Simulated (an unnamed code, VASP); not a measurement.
# Cross-check of InAs between VASP and the unnamed code, part 2 of 2

Wanted: the spread between two codes on one cell, functional and k mesh. The cell is taken from a series of runs on this material, whose earlier steps may have relaxed, scaled, displaced or heated it; both programs get it as it stands.

VASP 6.6.1 and the unnamed code.

So far: Starting point; VASP: single point, PBE0.

**3. The unnamed code: single point, PBE0**

Level of this step: the unnamed code beside VASP: Kohn-Sham DFT, plane waves, PBE0 (unnamed code).

The unnamed code runs on its PAW soft_1 files.

The same cell, functional, mesh and smearing now go to the unnamed code, which takes its cutoff from its data sets.

Contents of input.yaml:

```yaml
crystal:
  lattice:
    - [0.0, 3.018, 3.018]
    - [3.018, 0.0, 3.018]
    - [3.018, 3.018, 0.0]
  atoms:
    - { symbol: In, position: [0.0, 0.0, 0.0] }
    - { symbol: As, position: [0.25, 0.25, 0.25] }
kpoints:
  mp_grid: { grid: [4, 4, 4] }
  band_path:
    path:
      - [0.0, 0.0, 0.0]
      - [-0.5, -0.5, 0.0]
      - [-0.375, -0.375, 0.25]
      - [-0.375, 0.0, 0.375]
      - [0.0, 0.0, 0.5]
      - [-0.5, -0.25, 0.25]
    npoints: 1
hamiltonian:
  xc: pbe0
  pseudopotentials: { kind: paw, paw: { folder: soft_1 } }
scf:
  occupations: { method: fermi_dirac, width: 0.02 }
  n_extra_bands: 4
output:
  eigenvalues: true
```

Started as:

```bash
dft run input.yaml --threads 3 --pin off --max-ram 92160MiB --backend cuda --events-out ev --progress --plain --runs-dir out --devices 1 --max-vram 13GiB
```

Numbers of over 12 decimals in the logs are rounded to 6 here.

Log:

```text
scf.n_extra_bands = 4 over 14 filled bands (N_el = 28.0): the run solves 18 bands
GPUs: using 1 of 1 available (devices: 1).
Engine: dft, x86_64-unknown-linux-gnu
Pseudopotentials: kind: paw
Pseudopotential: In, paw, valence charge 13, recommended cutoff 420 eV (normal), soft_1/In.paw
Pseudopotential: As, paw, valence charge 15, recommended cutoff 420 eV (normal), soft_1/As.paw
Functional definition: PBE0
  parameter a = 0.25
  parameter kappa = 0.804
  parameter beta = 0.066725
  exchange = (1 - a)*pbe_x(kappa = kappa, mu = beta*pi^2/3) + a*exact_x
  correlation = pbe_c(beta = beta)
device memory: the entry about to start is reckoned to put 0.9 GiB on a device that reports 41.9 GiB free (of which the cap on the GPU budget leaves the run 13.0 GiB)
GPU FFT provider: cuFFT
GPU libraries: cuBLAS 13.8.2, cuFFT 12.4.0, cuSOLVER 12.3.4
Crystal: 2 atoms, lattice volume = 54.978 Å³
Basis set: ecut = 420 eV, 1067 PW (Γ)
Bands: 18, of which v1, the nominal top of the filled ones, is band 14 counted from 1 (13 counted from 0)
Symmetry: 24 space group operations
Space group: F-43m (ITA 216), of the structure as read, at distance tolerance 3.8e-5 Å
k-points: 8 of 64 (time reversal used)
Non-local potential: In, projectors of the file, l = 0: 2, l = 1: 2, l = 2: 2, l = 3: 1
Non-local potential: As, projectors of the file, l = 0: 2, l = 1: 2, l = 2: 3, l = 3: 1
PAW form: soft (Blöchl's): semilocal exchange-correlation on the pseudo side does not see the compensation charge
PAW frozen core: In, regenerated for the run's functional, and the local potential with it (the file was generated under x = pbe(κ = 0.804, μ = 0.219515), c = pbe(β = 0.066725))
PAW frozen core: As, regenerated for the run's functional, and the local potential with it (the file was generated under x = pbe(κ = 0.804, μ = 0.219515), c = pbe(β = 0.066725))
PAW one-centre angular grid: In, 590 points (default); XC on 64 Gauss nodes
PAW one-centre angular grid: As, 590 points (default); XC on 64 Gauss nodes
Initial density: superposition of atomic densities (chi_scale 0.1, normalization cell, long waves kept (reshape's long-wave potential 0.00 eV rms))
Initial wavefunctions: pseudopotential atomic-orbital guess
GPU buffer pool allocated for 27000 grid points (all kernels)
GPU transforms: local potential and band sums: pruned to the plane-wave sphere, on 30×30×30
Functional: x = pbe(κ = 0.804, μ = 0.219515), c = pbe(β = 0.066725), warm-up for x = 0.75 pbe(κ = 0.804, μ = 0.219515) + 0.25 exact, c = pbe(β = 0.066725)
SCF iter   1: F=—  HF=-10454.394869 eV  |F-HF|=—  |Δ(HF+E_count)|=         —  Δρ=3.11e-2  dr2=4.31e-1  ethr=1.00e-1  ⟨swp⟩=5.2  Hψ=398  notcnv=0
preconditioner: auto → none  [insulator: Δε(μ)=1.073 eV  Ē_g=14.782 eV  σ=0.020 eV  W_gap=0.64  n_scr=14 (ndim 8)  ℏωp=21.2 eV  f_vac=0.007  D(μ)=1.04/eV (n_scr^D=8)]
SCF iter   2: F=—  HF=-10454.362177 eV  |F-HF|=—  |Δ(HF+E_count)|=   3.27e-2  Δρ=1.37e-2  dr2=7.67e-2  ethr=1.54e-3  ⟨swp⟩=4.2  Hψ=365  notcnv=0  defer=6
iter 3 solved again at ethr=3.75e-6 eV; its pass at ethr=2.74e-4 eV (dr2=1.05e-3 eV) is discarded
SCF iter   3: F=—  HF=-10454.355884 eV  |F-HF|=—  |Δ(HF+E_count)|=   6.29e-3  Δρ=1.57e-3  dr2=8.26e-4  ethr=3.75e-6  ⟨swp⟩=5.8  Hψ=871  notcnv=0
eigensolver tolerance schedule: the retry pair's looser diagonalisation over-reported the residual by 0.27 of it (diagonalisation noise at 0.28 of the residual, at the tolerance the schedule requests for it); recorded, not acted on — ethr = c·dr2/N_el stays at c = 1.0e-1
SCF iter   4: F=—  HF=-10454.356184 eV  |F-HF|=—  |Δ(HF+E_count)|=   3.00e-4  Δρ=4.07e-4  dr2=3.75e-5  ethr=2.95e-6  ⟨swp⟩=3.0  Hψ=334  notcnv=0
SCF iter   5: F=—  HF=-10454.356253 eV  |F-HF|=—  |Δ(HF+E_count)|=   6.92e-5  Δρ=1.09e-4  dr2=9.30e-6  ethr=1.34e-7  ⟨swp⟩=4.1  Hψ=421  notcnv=0
SCF iter   6: F=—  HF=-10454.356237 eV  |F-HF|=—  |Δ(HF+E_count)|=   1.55e-5  Δρ=2.36e-5  dr2=2.59e-7  ethr=3.32e-8  ⟨swp⟩=4.0  Hψ=372  notcnv=0
SCF iter   7: F=—  HF=-10454.356238 eV  |F-HF|=—  |Δ(HF+E_count)|=   1.42e-7  Δρ=6.64e-6  dr2=2.37e-8  ethr=9.25e-10  ⟨swp⟩=3.8  Hψ=375  notcnv=0
SCF iter   8: F=—  HF=-10454.356238 eV  |F-HF|=—  |Δ(HF+E_count)|=   1.90e-9  Δρ=2.80e-6  dr2=4.88e-9  ethr=8.47e-11  ⟨swp⟩=4.1  Hψ=351  notcnv=0
SCF iter   9: F=-10454.356238 eV  HF=-10454.356238 eV  |F-HF|=6.73e-11  |Δ(HF+E_count)|=   1.93e-9  Δρ=6.91e-7  dr2=2.38e-10  ethr=1.74e-11  ⟨swp⟩=3.4  Hψ=368  notcnv=0
SCF 1 converged in 9 iterations: F = -10454.356238 eV  dr2 = 2.38e-10
  greatest PAW one-centre occupation: 0.999 electrons in one spin orbital (limit 2), on the As atom at site 1 (counted from 0), in its partial waves of l = 2
device memory: the entry about to start is reckoned to put 1.6 GiB on a device that reports 41.8 GiB free (of which the cap on the GPU budget leaves the run 13.0 GiB)
GPU FFT provider: cuFFT
GPU libraries: cuBLAS 13.8.2, cuFFT 12.4.0, cuSOLVER 12.3.4
Initial density: handed on by an earlier stage of this run
Initial wavefunctions: those handed on with the density
GPU buffer pool allocated for 27000 grid points (all kernels)
GPU transforms: local potential and band sums: pruned to the plane-wave sphere, on 30×30×30
Functional: x = 0.75 pbe(κ = 0.804, μ = 0.219515) + 0.25 exact, c = pbe(β = 0.066725)
Exchange kernel: α = 0.2500, full range, Wigner–Seitz truncation, v(0) = 8019.6840 eV·Å³, q-mesh 4×4×4, nearest image of the exchange supercell L = 17.07 Å, pair-density grid 18×18×18, without the augmentation charges, whose exchange is taken in its separable form by FFT convolution over the k-point mesh (sized by the pseudopotential files, 24×24×24 at the most), smooth part of the exact exchange by density-matrix convolution in up to 1.46 GiB of GPU memory as planned if the GPU has room (build and FFT work areas not counted)
Frozen-core exchange: fock
[...]
preconditioner: auto → none  [insulator: Δε(μ)=0.392 eV  Ē_g=17.456 eV  σ=0.020 eV  W_gap=1.00  n_scr=14 (ndim 8)  ℏωp=21.2 eV  f_vac=0.102  D(μ)=0.00/eV (n_scr^D=0)]
[...]
SCF iter   5: F=—  HF=-10458.846039 eV  |F-HF|=—  |Δ(HF+E_count)|=   2.78e-6  Δρ=2.71e-5  dr2=1.99e-7  ethr=2.86e-8  ⟨swp⟩=3.6  Hψ=342  notcnv=0
SCF iter   6: F=-10458.846039 eV  HF=-10458.846039 eV  |F-HF|=1.24e-9  |Δ(HF+E_count)|=   6.05e-8  Δρ=7.14e-6  dr2=7.69e-9  ethr=7.11e-10  ⟨swp⟩=4.5  Hψ=440  notcnv=0
SCF 2 converged in 6 iterations: F = -10458.846039 eV  dr2 = 7.69e-9
hybrid outer 1: dexx = +2.269e-2 eV, tail = 7.71e-3 eV
GPU FFT provider: cuFFT
GPU libraries: cuBLAS 13.8.2, cuFFT 12.4.0, cuSOLVER 12.3.4
GPU buffer pool allocated for 27000 grid points (all kernels)
GPU transforms: local potential and band sums: pruned to the plane-wave sphere, on 30×30×30
Exchange kernel: α = 0.2500, full range, Wigner–Seitz truncation, v(0) = 8019.6840 eV·Å³, q-mesh 4×4×4, nearest image of the exchange supercell L = 17.07 Å, pair-density grid 18×18×18, without the augmentation charges, whose exchange is taken in its separable form by FFT convolution over the k-point mesh (sized by the pseudopotential files, 24×24×24 at the most), smooth part of the exact exchange by density-matrix convolution in up to 1.46 GiB of GPU memory as planned if the GPU has room (build and FFT work areas not counted)
Frozen-core exchange: fock
SCF iter   1: F=—  HF=-10458.870420 eV  |F-HF|=—  |Δ(HF+E_count)|=         —  Δρ=7.72e-4  dr2=2.63e-4  ethr=1.38e-4  ⟨swp⟩=2.5  Hψ=293  notcnv=0
preconditioner: auto → none  [insulator: Δε(μ)=1.223 eV  Ē_g=17.458 eV  σ=0.020 eV  W_gap=1.00  n_scr=14 (ndim 8)  ℏωp=21.2 eV  f_vac=0.104  D(μ)=0.00/eV (n_scr^D=0)]
iter 2 solved again at ethr=3.12e-8 eV; its pass at ethr=7.23e-7 eV (dr2=8.73e-6 eV) is discarded
SCF iter   2: F=—  HF=-10458.870481 eV  |F-HF|=—  |Δ(HF+E_count)|=   6.13e-5  Δρ=1.43e-4  dr2=6.99e-5  ethr=3.12e-8  ⟨swp⟩=2.0  Hψ=764  notcnv=0
SCF iter   3: F=-10458.870811 eV  HF=-10458.870817 eV  |F-HF|=5.44e-6  |Δ(HF+E_count)|=   3.35e-4  Δρ=1.59e-4  dr2=1.23e-5  ethr=3.11e-8  ⟨swp⟩=4.5  Hψ=389  notcnv=0
SCF 3 stopped early in 3 iterations: F = -10458.870811 eV  dr2 = 1.23e-5
hybrid outer 2: dexx = +3.997e-4 eV, tail = 4.23e-5 eV, Δε = 2.15e-1 eV (about 1.93e-2 eV left of the loop's levels)
GPU FFT provider: cuFFT
GPU libraries: cuBLAS 13.8.2, cuFFT 12.4.0, cuSOLVER 12.3.4
GPU buffer pool allocated for 27000 grid points (all kernels)
GPU transforms: local potential and band sums: pruned to the plane-wave sphere, on 30×30×30
Exchange kernel: α = 0.2500, full range, Wigner–Seitz truncation, v(0) = 8019.6840 eV·Å³, q-mesh 4×4×4, nearest image of the exchange supercell L = 17.07 Å, pair-density grid 18×18×18, without the augmentation charges, whose exchange is taken in its separable form by FFT convolution over the k-point mesh (sized by the pseudopotential files, 24×24×24 at the most), smooth part of the exact exchange by density-matrix convolution in up to 1.46 GiB of GPU memory as planned if the GPU has room (build and FFT work areas not counted)
Frozen-core exchange: fock
SCF iter   1: F=—  HF=-10458.870758 eV  |F-HF|=—  |Δ(HF+E_count)|=         —  Δρ=3.86e-5  dr2=4.02e-6  ethr=5.01e-7  ⟨swp⟩=3.8  Hψ=323  notcnv=0
preconditioner: auto → none  [insulator: Δε(μ)=1.241 eV  Ē_g=17.461 eV  σ=0.020 eV  W_gap=1.00  n_scr=14 (ndim 8)  ℏωp=21.2 eV  f_vac=0.104  D(μ)=0.00/eV (n_scr^D=0)]
SCF iter   2: F=—  HF=-10458.870758 eV  |F-HF|=—  |Δ(HF+E_count)|=   6.30e-8  Δρ=1.58e-5  dr2=3.63e-6  ethr=1.58e-9  ⟨swp⟩=4.1  Hψ=413  notcnv=0
SCF iter   3: F=—  HF=-10458.870822 eV  |F-HF|=—  |Δ(HF+E_count)|=   6.39e-5  Δρ=1.46e-5  dr2=1.75e-7  ethr=1.76e-10  ⟨swp⟩=4.4  Hψ=529  notcnv=0
SCF iter   4: F=-10458.870821 eV  HF=-10458.870821 eV  |F-HF|=8.05e-9  |Δ(HF+E_count)|=   5.58e-8  Δρ=4.98e-6  dr2=3.60e-8  ethr=1.76e-10  ⟨swp⟩=4.0  Hψ=394  notcnv=0
SCF 4 converged in 4 iterations: F = -10458.870821 eV  dr2 = 3.60e-8
hybrid outer 3: dexx = +4.116e-7 eV, tail = 8.12e-8 eV, Δε = 3.28e-3 eV (about 4.61e-4 eV left of the loop's levels)
device memory: the entry about to start is reckoned to put 0.4 GiB on a device that reports 36.5 GiB free (of which the cap on the GPU budget leaves the run 13.0 GiB)
NSCF: frozen V_eff on 6 k-points
hybrid SCF converged: 3 outer / 13 inner (+9 warm-up), last move |dexx| = 4.12e-7 eV, tail = 8.12e-8 eV
Stability not checked: this state was not tested for a lower state beside it, because the functional holds exact exchange (a hybrid, or Hartree-Fock), whose exchange loop this test does not read (fock_operator; see scf.lower_state_search)
Free energy (F): -10458.870822 eV
Frozen-core exchange: fock
Harris-Foulkes:  -10458.870822 eV  (|F-HF|=8.05e-9)
Internal energy: -10458.870822 eV  (E = F + TS)
E sigma→0 (E₀):  -10458.870822 eV
Fermi energy:    7.667215 eV
--- Per-component energies (eV) ---
  E_band       = -391.734200
  E_kinetic    = 317.235196
  E_local      = -3470.901291  (includes V_loc(G=0)·N_el)
  E_nonlocal   = -68.187213
  E_hartree    = 1732.068103
  E_xc         = -164.082551
  E_vxc        = -125.868341  (∫ρ·V_xc dr)
  E_exx        = -105.261574  (= α·E_x^exact, valence–valence)
  E_paw        = -6171.677095  (= ΣΔE_a)
  E_vpaw       = -297.630510  (= ΣTr[D̂ρ^β])
  E_aug_tail   = 0.000163  (compensation charges beyond the density's cutoff)
  E_ewald      = -2527.799418
  E_core_change = -0.265143  (= ΣΔE_core)
  E_smearing   = -0.000000  (= −TS)
  E_closure    = -0.000000  (closes the sum)
  Σ components = -10458.870822   (vs F -10458.870822, Δ=0.00e0)
--- Band table (eV; the first three rows and the last of 8) ---
  k-point 0: bands = [... 10 lower, -6.0953, 7.0343, 7.0343, 7.0343, 8.2783, 12.3911, 12.3911, 12.3911]
  k-point 1: bands = [... 10 lower, -5.4317, 3.0627, 6.4083, 6.4083, 9.6876, 13.1642, 13.1642, 13.7811]
  k-point 2: bands = [... 10 lower, -4.4575, 0.6535, 5.9313, 5.9313, 9.3762, 13.1880, 13.1880, 15.4358]
  k-point 7: bands = [... 10 lower, -3.7872, 0.7716, 3.7508, 3.8685, 12.7091, 12.9293, 13.6417, 14.5767]
```

Run time: 9.3 s. Hardware: 1 × NVIDIA H100 80GB HBM3 (shared by up to 6 runs) with 3 threads of AMD EPYC 7R13 (Zen 3), shared host; peak memory 1.1 GiB.

**4. Side by side**

Known differences besides the potentials themselves: exact exchange at q = 0 is treated differently, which shows on coarse meshes; VASP keeps PBE cores, the unnamed code makes them for the functional; the data sets hold 28 valence electrons in the unnamed code (on its PAW soft_1 files) and 18 in VASP; the cutoff is 420 eV in the unnamed code and 400 eV in VASP; VASP takes a coarser grid for exact exchange (PRECFOCK = Fast). Total energies have different zeros and are not compared.

Both answers:

| quantity | unnamed code | VASP | difference |
| --- | --- | --- | --- |
| gap on the k mesh (eV) | 1.244 | 1.303 | -0.059 |

A gap on the mesh is an upper bound, since the band edges may lie between its points.

**5. Outcome**

```yaml
difference_in_gap_on_the_k_mesh_single_point_pbe0: -0.059 eV
```

In words: The difference in gap on the k mesh is -0.059 eV (single point, PBE0), within the 0.08 eV picked in this series as the mark of a large difference. The data sets hold unlike numbers of valence electrons (28 in the unnamed code and 18 in VASP), so part of the differences may come from the potentials. Such differences can come from data sets, numerical settings and the points named under the comparisons, not from the functional's error against experiment.

[Lines on the potential files, build, host, timing and source positions are cut from VASP's logs without a mark.]

[Logs are printed without paths, hosts, clocks, repeated set-up lines and the standing remarks that a program may print on its own settings, such as how far it seeks lower states.]

[Hosts, paths, dates, database ids (printed as entryN), source tags and the programs' standing remarks are cut or masked in the printed files.]

[VASP runs that did not converge can be left out without a line of their own.]
